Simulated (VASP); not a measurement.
# Si (I4_1/amd) in VASP: settings compared

Si is run at these levels: PBEsol, RPBE; tasks: single point.

Everything below comes from runs of VASP 6.6.1. Logs are shortened: lines on timing, memory, paths and dates and some standing lists are left out, and cuts for length are marked.

## Step 1: The cell of the first run

It takes space group I4_1/amd (No. 141, tetragonal). Conventional cell: a = 4.787 Å, b = 4.787 Å, c = 2.621 Å, α = 90.00°, β = 90.00°, γ = 90.00°. Within 3.3 Å of Si (site symmetry -4m2) lie 10 Si at 2.48 to 3.10 Å.

## Step 2: Single point, PBEsol

File INCAR:

```
PREC = Accurate
ENCUT = 520
EDIFF = 1E-6
ISMEAR = -1
SIGMA = 0.1
LREAL = F
LASPH = T
NELM = 60
ALGO = Normal
ISIF = 2
LWAVE = F
LCHARG = F
GGA = PS
NBANDS = 11
```

File KPOINTS:

```
regular mesh
0
Gamma
  18 18 18
```

File POSCAR:

```
Si
1.0
   -2.3934924106      2.3934924106      1.3103666047
    2.3934924106     -2.3934924106      1.3103666047
    2.3934924106      2.3934924106     -1.3103666047
Si
2
Direct
    0.2500000000      0.7500000000      0.5000000000
    0.5000000000      0.5000000000      0.0000000000
```

Potentials or basis: VASP PAW PBE potentials, release 64 (Si).

On the command line:

```console
$ cat potpaw_PBE.64/Si/POTCAR > POTCAR
$ mpirun -np 1 vasp_std > vasp.out
```

OUTCAR:

```text
PREC = Accurate
   ENCUT = 520
   EDIFF = 1E-6
   ISMEAR = -1
   LREAL = F
   LASPH = T
   NELM = 60
   ISIF = 2
   GGA = PS

 ion  position               nearest neighbor table
   1  0.250  0.750  0.500-   2 2.48   2 2.48   2 2.48   2 2.48   2 3.10   2 3.10   2 3.10   2 3.10

   2  0.500  0.500  0.000-   1 2.48   1 2.48   1 2.48   1 2.48   1 3.10   1 3.10   1 3.10   1 3.10

  LATTYP: Found a body centered tetragonal cell.
 ALAT       =     4.7869848212
 C/A-ratio  =     0.5474705493

  Lattice vectors:

 A1 = (  -2.3934924106,   2.3934924106,   1.3103666047)
 A2 = (   2.3934924106,  -2.3934924106,   1.3103666047)
 A3 = (   2.3934924106,   2.3934924106,  -1.3103666047)

Analysis of symmetry for initial positions (statically):
=====================================================================
 Subroutine PRICEL returns:
 Original cell was already a primitive cell.

 Routine SETGRP: Setting up the symmetry group for a
 body centered tetragonal supercell.

 Subroutine GETGRP returns: Found 16 space group operations
 (whereof  8 operations were pure point group operations)
 out of a pool of 16 trial point group operations.

The static configuration has the point symmetry D_2d.
 The point group associated with its full space group is D_4h.

Analysis of symmetry for dynamics (positions and initial velocities):
=====================================================================
 Subroutine PRICEL returns:
 Original cell was already a primitive cell.

 Routine SETGRP: Setting up the symmetry group for a
 body centered tetragonal supercell.

 Subroutine GETGRP returns: Found 16 space group operations
 (whereof  8 operations were pure point group operations)
 out of a pool of 16 trial point group operations.

The dynamic configuration has the point symmetry D_2d.
 The point group associated with its full space group is D_4h.

 Subroutine INISYM returns: Found 16 space group operations
 (whereof  8 operations are pure point group operations),
 and found     1 'primitive' translations

----------------------------------------------------------------------------------------

                                     Primitive cell

  volume of cell :      30.0273

  direct lattice vectors                    reciprocal lattice vectors
    -2.393492411  2.393492411  1.310366605     0.000000000  0.208899764  0.381572606
     2.393492411 -2.393492411  1.310366605     0.208899764  0.000000000  0.381572606
     2.393492411  2.393492411 -1.310366605     0.208899764  0.208899764  0.000000000

  length of vectors
     3.629693166  3.629693166  3.629693166     0.435013523  0.435013523  0.295428880

  position of ions in fractional coordinates (direct lattice)
     0.250000000  0.750000000  0.500000000
     0.500000000  0.500000000  0.000000000

  ion indices of the primitive-cell ions
   primitive index   ion index
                 1           1
                 2           2

----------------------------------------------------------------------------------------

 KPOINTS: regular mesh

Automatic generation of k-mesh.
 Grid dimensions read from file:
 generate k-points for:   18   18   18

 Generating k-lattice:

  Cartesian coordinates                     Fractional coordinates (reciprocal lattice)
     0.000000000  0.011605542  0.021198478     0.055555556  0.000000000  0.000000000
     0.011605542  0.000000000  0.021198478     0.000000000  0.055555556  0.000000000
     0.011605542  0.011605542  0.000000000     0.000000000  0.000000000  0.055555556

  Length of vectors
     0.024167418  0.024167418  0.016412716

  Shift w.r.t. Gamma in fractional coordinates (k-lattice)
     0.000000000  0.000000000  0.000000000

 Subroutine IBZKPT returns following result:
 ===========================================

 Found    480 irreducible k-points:

 Following reciprocal coordinates:
            Coordinates               Weight
  0.000000  0.000000  0.000000      1.000000
  0.055556 -0.000000  0.000000      8.000000
  0.111111 -0.000000  0.000000      8.000000
  0.166667 -0.000000  0.000000      8.000000
  0.222222 -0.000000  0.000000      8.000000
  0.277778 -0.000000  0.000000      8.000000
[... 16 lines left out ...]
 -0.277778  0.055556 -0.000000     16.000000
 -0.222222  0.055556 -0.000000     16.000000
 [... further k-points ...]
   k-points           NKPTS =    480   k-points in BZ     NKDIM =    480   number of bands    NBANDS=     11
   number of dos      NEDOS =    301   number of ions     NIONS =      2
   total plane-waves  NPLWV =  21952
   dimension x,y,z NGX =    28 NGY =   28 NGZ =   28
   dimension x,y,z NGXF=    56 NGYF=   56 NGZF=   56
   ions per type =               2
   NGX,Y,Z   is equivalent  to a cutoff of  12.82, 12.82, 12.82 a.u.
   NGXF,Y,Z  is equivalent  to a cutoff of  25.65, 25.65, 25.65 a.u.
 SYSTEM =  unknown system
   PREC   = accura    normal or accurate (medium, high low for compatibility)
   ISTART =      0    job   : 0-new  1-cont  2-samecut
   ICHARG =      2    charge: 1-file 2-atom 10-const
   ISPIN  =      1    spin polarized calculation?
   LNONCOLLINEAR =      F non collinear calculations
   LSORBIT =      F    spin-orbit coupling
   LASPH  =      T    aspherical Exc in radial PAW
   ENCUT  =  520.0 eV  38.22 Ry    6.18 a.u.   6.75  6.75  6.75*2*pi/ulx,y,z
   NELM   =     60;   NELMIN=  2; NELMDL= -5     # of ELM steps
   EDIFF  = 0.1E-05   stopping-criterion for ELM
   LREAL  =      F    real-space projection
   EDIFFG = 0.1E-04   stopping-criterion for IOM
   NSW    =      0    number of steps for IOM
   IBRION =     -1    ionic relax: 0-MD 1-quasi-New 2-CG
   NFREE  =      0    steps in history (QN), initial steepest desc. (CG)
   ISIF   =      2    stress and relaxation
   ISYM   =      2    0-nonsym 1-usesym 2-fastsym
   POTIM  = 0.5000    time-step for ionic-motion
   TEBEG  =    0.0;   TEEND  =   0.0 temperature during run
   PSTRESS=    0.0 pullay stress
   NELECT =       8.0000    total number of electrons
   NUPDOWN=      -1.0000    fix difference up-down
   EMIN   =  10.00;   EMAX   =-10.00  energy-range for DOS
   EFERMI =   0.00;   METHOD = LEGACY
   ISMEAR =    -1;   SIGMA  =   0.10  broadening in eV -4-tet -1-fermi 0-gaus
   EFERMI_NEDOS =   21; number of points for ismear=-14 and -15
   IALGO  =     38    algorithm
   IMIX   =      4    mixing-type and parameters
     AMIX     =   0.40;   BMIX     =  1.00
     AMIX_MAG =   1.60;   BMIX_MAG =  1.00
  volume/ion in A,a.u.               =      15.01       101.32
  Fermi-wavevector in a.u.,A,eV,Ry     =   1.053414  1.990664 15.098134  1.109682
  Thomas-Fermi vector in A             =   2.188535
   LORBIT       =      0    0 simple, 1 ext, 2 COOP (PROOUT), +10 PAW based schemes
   GGA     = PS    functional components
   LHFCALC =     F    Hartree Fock is set to
   AEXX    =    0.0000 exact exchange contribution
   IVDW    =     0    specifies the selected vdW correction
   LEPSILON=     F    determine dielectric tensor
   LRPA    =     F    only Hartree local field effects (RPA)
 non-spin polarized calculation
  energy-cutoff  :      520.00
  volume of cell :       30.03
 maximum number of plane-waves:       822
   NGX = 13   NGY = 13   NGZ = 13

 number of electron       7.9999999 magnetization

 Free energy of the ion-electron system (eV)
  ---------------------------------------------------
  ext. energy  EPLUGINS =         0.00000000
  ---------------------------------------------------
  free energy    TOTEN  =       -11.13525064 eV

  energy without entropy =      -11.11198092  energy(sigma->0) =      -11.12361578

 E-fermi :   9.2873     XC(G=0): -11.0328

 val. band max:        9.2680655944   @ k =   0.3889   0.3333   0.0000
 cond. band min:       9.2873206036   @ k =   0.5000   0.1111   0.0000
 fundamental gap:      0.0192550092
 Fermi energy:         9.2872903518

 k-point     1 :       0.0000    0.0000    0.0000
  band No.  band energies     occupation
      1      -4.5814      2.00000
      2       6.7307      2.00000
      3       6.7307      2.00000
      4       7.1993      2.00000
      5      10.7202      0.00000
      6      16.9702      0.00000
      7      18.2175      0.00000
      8      18.2175      0.00000
      9      18.8741      0.00000
     10      19.4670      0.00000
     11      20.0568      0.00000

 k-point     2 :       0.0556   -0.0000    0.0000
  band No.  band energies     occupation
      1      -4.4972      2.00000
      2       6.3471      2.00000
      3       6.6920      2.00000
      4       7.7276      2.00000
      5      10.9142      0.00000
      6      16.4204      0.00000
      7      17.4910      0.00000
      8      18.1376      0.00000
      9      18.2124      0.00000
     10      19.5069      0.00000
     11      20.6963      0.00000

 k-point     3 :       0.1111   -0.0000    0.0000
  band No.  band energies     occupation
      1      -4.2448      2.00000
      2       5.9412      2.00000
      3       6.6092      2.00000
      4       8.5584      1.99864
      5      11.4587      0.00000
      6      15.2479      0.00000
      7      15.7529      0.00000
      8      17.4506      0.00000
      9      17.7030      0.00000
     10      18.8662      0.00000
     11      20.5647      0.00000

 k-point     4 :       0.1667   -0.0000    0.0000
  band No.  band energies     occupation
      1      -3.8250      2.00000
      2       5.6762      2.00000
      3       6.5471      2.00000
      4       9.4774      0.25987
      5      12.2692      0.00000
      6      13.5741      0.00000
      7      14.2088      0.00000
      8      16.4699      0.00000
      9      16.6640      0.00000
     10      18.0523      0.00000
     11      20.2164      0.00000

 k-point     5 :       0.2222   -0.0000    0.0000
  band No.  band energies     occupation
      1      -3.2391      2.00000
      2       5.5610      2.00000
      3       6.5557      2.00000
      4      10.0916      0.00064
      5      12.0386      0.00000
      6      12.8881      0.00000
      7      13.1869      0.00000
      8      15.4619      0.00000
      9      15.6366      0.00000
     10      17.2395      0.00000
     11      20.4522      0.00000
[... 211 lines left out ...]
 k-point    21 :      -0.3889    0.0556   -0.0000
  band No.  band energies     occupation
      1      -1.3134      2.00000
      2       5.0770      2.00000
      3       6.6577      2.00000
      4       7.0185      2.00000
      5      10.3123      0.00007
      6      12.6602      0.00000
      7      13.7554      0.00000
      8      14.4164      0.00000
      9      16.6996      0.00000
     10      17.5505      0.00000
     11      21.3852      0.00000

 k-point    22 :      -0.3333    0.0556   -0.0000
  band No.  band energies     occupation
      1      -2.2602      2.00000
      2       4.8809      2.00000
      3       6.5685      2.00000
      4       8.6451      1.99675
      5      11.4007      0.00000
      6      13.0238      0.00000
      7      13.6765      0.00000
      8      14.4505      0.00000
      9      16.0997      0.00000
     10      17.1940      0.00000
     11      20.6907      0.00000

 k-point    23 :      -0.2778    0.0556   -0.0000
  band No.  band energies     occupation
      1      -3.0472      2.00000
      2       4.8026      2.00000
      3       6.4587      2.00000
      4      10.1832      0.00026
      5      12.1567      0.00000
      6      12.6320      0.00000
      7      13.9553      0.00000
      8      15.0256      0.00000
      9      15.8949      0.00000
     10      17.7670      0.00000
     11      20.2006      0.00000

 k-point    24 :      -0.2222    0.0556   -0.0000
  band No.  band energies     occupation
      1      -3.6709      2.00000
      2       4.8711      2.00000
      3       6.4587      2.00000
      4      10.0525      0.00095
      5      12.8729      0.00000
      6      13.3363      0.00000
      7      13.8766      0.00000
      8      15.9209      0.00000
      9      16.9007      0.00000
     10      18.4360      0.00000
     11      20.0889      0.00000

 [... further k-points ...]
[... 5 lines left out ...]
  --------------------------------------------------------------------------------------
  -------------------------------------------------------------------------------------
  Total        0.0320999      0.0320999      0.0240435      0.0000000      0.0000000      0.0000000
  in kB        1.7127643      1.7127643      1.2828964      0.0000000      0.0000000      0.0000000
  external PRESSURE =       1.5694750 kB  Pullay stress =       0.0000000 kB

 VOLUME and BASIS-vectors are now :
 -----------------------------------------------------------------------------
  energy-cutoff  :      520.00
  volume of cell :       30.03
      direct lattice vectors                 reciprocal lattice vectors
    -2.393492411  2.393492411  1.310366605     0.000000000  0.208899764  0.381572606
     2.393492411 -2.393492411  1.310366605     0.208899764  0.000000000  0.381572606
     2.393492411  2.393492411 -1.310366605     0.208899764  0.208899764  0.000000000

 POSITION                                       TOTAL-FORCE (eV/Angst)
 -----------------------------------------------------------------------------------
      2.39349      0.00000      0.65518        -0.000000      0.000000      0.000000
      0.00000      0.00000      1.31037         0.000000     -0.000000     -0.000000
 -----------------------------------------------------------------------------------
    total drift:                                0.000000      0.000000      0.000000

  FREE ENERGIE OF THE ION-ELECTRON SYSTEM (eV)
  ---------------------------------------------------
  free  energy   TOTEN  =       -11.1352506435 eV

  energy  without entropy=      -11.1119809243  energy(sigma->0) =      -11.12361578
```

Wall time 2.5 min (1 thread of AMD EPYC 7R43 (Zen 3), shared host); peak memory 0.2 GiB.

Results:

```yaml
Free_energy: -11.1353 eV
Pressure: 0.2 GPa
Band_gap_on_the_k_mesh: zero (bands 4 and 5 overlap by 6.50 eV)
```

Caveat: semilocal functionals underestimate gaps, so a narrow gap can read as zero; the PAW data sets were made with another functional, which shifts forces and pressure a little.

## Step 3: Single point, RPBE

This run uses another cell than the first one, of 15.56 Å³/atom.

File INCAR:

```
PREC = Accurate ; ENCUT = 520
EDIFF = 1E-6 ; ISMEAR = -1
SIGMA = 0.1 ; LREAL = F
LASPH = T ; NELM = 80
ALGO = Normal ; ISIF = 2
LWAVE = F ; LCHARG = F
GGA = RP ; NBANDS = 11
```

File KPOINTS:

```
Automatic mesh
0
Gamma
  18 18 18
```

File POSCAR:

```
Si
1.0
   -2.4185751852      2.4185751852      1.3298270685
    2.4185751852     -2.4185751852      1.3298270685
    2.4185751852      2.4185751852     -1.3298270685
Si
2
Direct
    0.2500000000      0.7500000000      0.5000000000
    0.5000000000      0.5000000000      0.0000000000
```

Potentials or basis: VASP PAW PBE potentials, release 64 (Si).

On the command line:

```console
$ cat potpaw_PBE.64/Si/POTCAR > POTCAR
$ mpirun -np 1 vasp_std > vasp.out
```

OUTCAR:

```text
PREC = Accurate
   ENCUT = 520
   EDIFF = 1E-6
   ISMEAR = -1
   LREAL = F
   LASPH = T
   NELM = 80
   ISIF = 2
   GGA = RP

 ion  position               nearest neighbor table
   1  0.250  0.750  0.500-   2 2.51   2 2.51   2 2.51   2 2.51   2 3.14   2 3.14   2 3.14   2 3.14

   2  0.500  0.500  0.000-   1 2.51   1 2.51   1 2.51   1 2.51   1 3.14   1 3.14   1 3.14   1 3.14

  LATTYP: Found a body centered tetragonal cell.
 ALAT       =     4.8371503704
 C/A-ratio  =     0.5498390443

  Lattice vectors:

[... 515 lines left out ...]
      6      12.9454      0.00000
      7      13.4397      0.00000
      8      15.4359      0.00000
      9      16.4206      0.00000
     10      17.9604      0.00000
     11      19.6122      0.00000

 [... further k-points ...]
[... 5 lines left out ...]
  --------------------------------------------------------------------------------------
  -------------------------------------------------------------------------------------
  Total       -0.0649440     -0.0649440     -0.0672839      0.0000000      0.0000000      0.0000000
  in kB       -3.3440674     -3.3440674     -3.4645546      0.0000000      0.0000000      0.0000000
  external PRESSURE =      -3.3842298 kB  Pullay stress =       0.0000000 kB

 VOLUME and BASIS-vectors are now :
 -----------------------------------------------------------------------------
  energy-cutoff  :      520.00
  volume of cell :       31.12
      direct lattice vectors                 reciprocal lattice vectors
    -2.418575185  2.418575185  1.329827068     0.000000000  0.206733288  0.375988737
     2.418575185 -2.418575185  1.329827068     0.206733288  0.000000000  0.375988737
     2.418575185  2.418575185 -1.329827068     0.206733288  0.206733288  0.000000000

 POSITION                                       TOTAL-FORCE (eV/Angst)
 -----------------------------------------------------------------------------------
      2.41858      0.00000      0.66491         0.000000     -0.000000     -0.000000
      0.00000      0.00000      1.32983        -0.000000      0.000000      0.000000
 -----------------------------------------------------------------------------------
    total drift:                                0.000000      0.000000      0.000000

  FREE ENERGIE OF THE ION-ELECTRON SYSTEM (eV)
  ---------------------------------------------------
  free  energy   TOTEN  =        -9.6921726687 eV

  energy  without entropy=       -9.6687818752  energy(sigma->0) =       -9.68047727
```

It took 2.7 min on 1 thread of AMD EPYC 7R43 (Zen 3), shared host; peak memory 0.21 GiB.

What came out:

```
Free energy            : -9.6922 eV
Pressure               : -0.3 GPa
Band gap on the k mesh : zero (bands 4 and 5 overlap by 6.30 eV)
```

Caveat: semilocal functionals underestimate gaps, so a narrow gap can read as zero; the PAW data sets were made with another functional, which shifts forces and pressure a little.
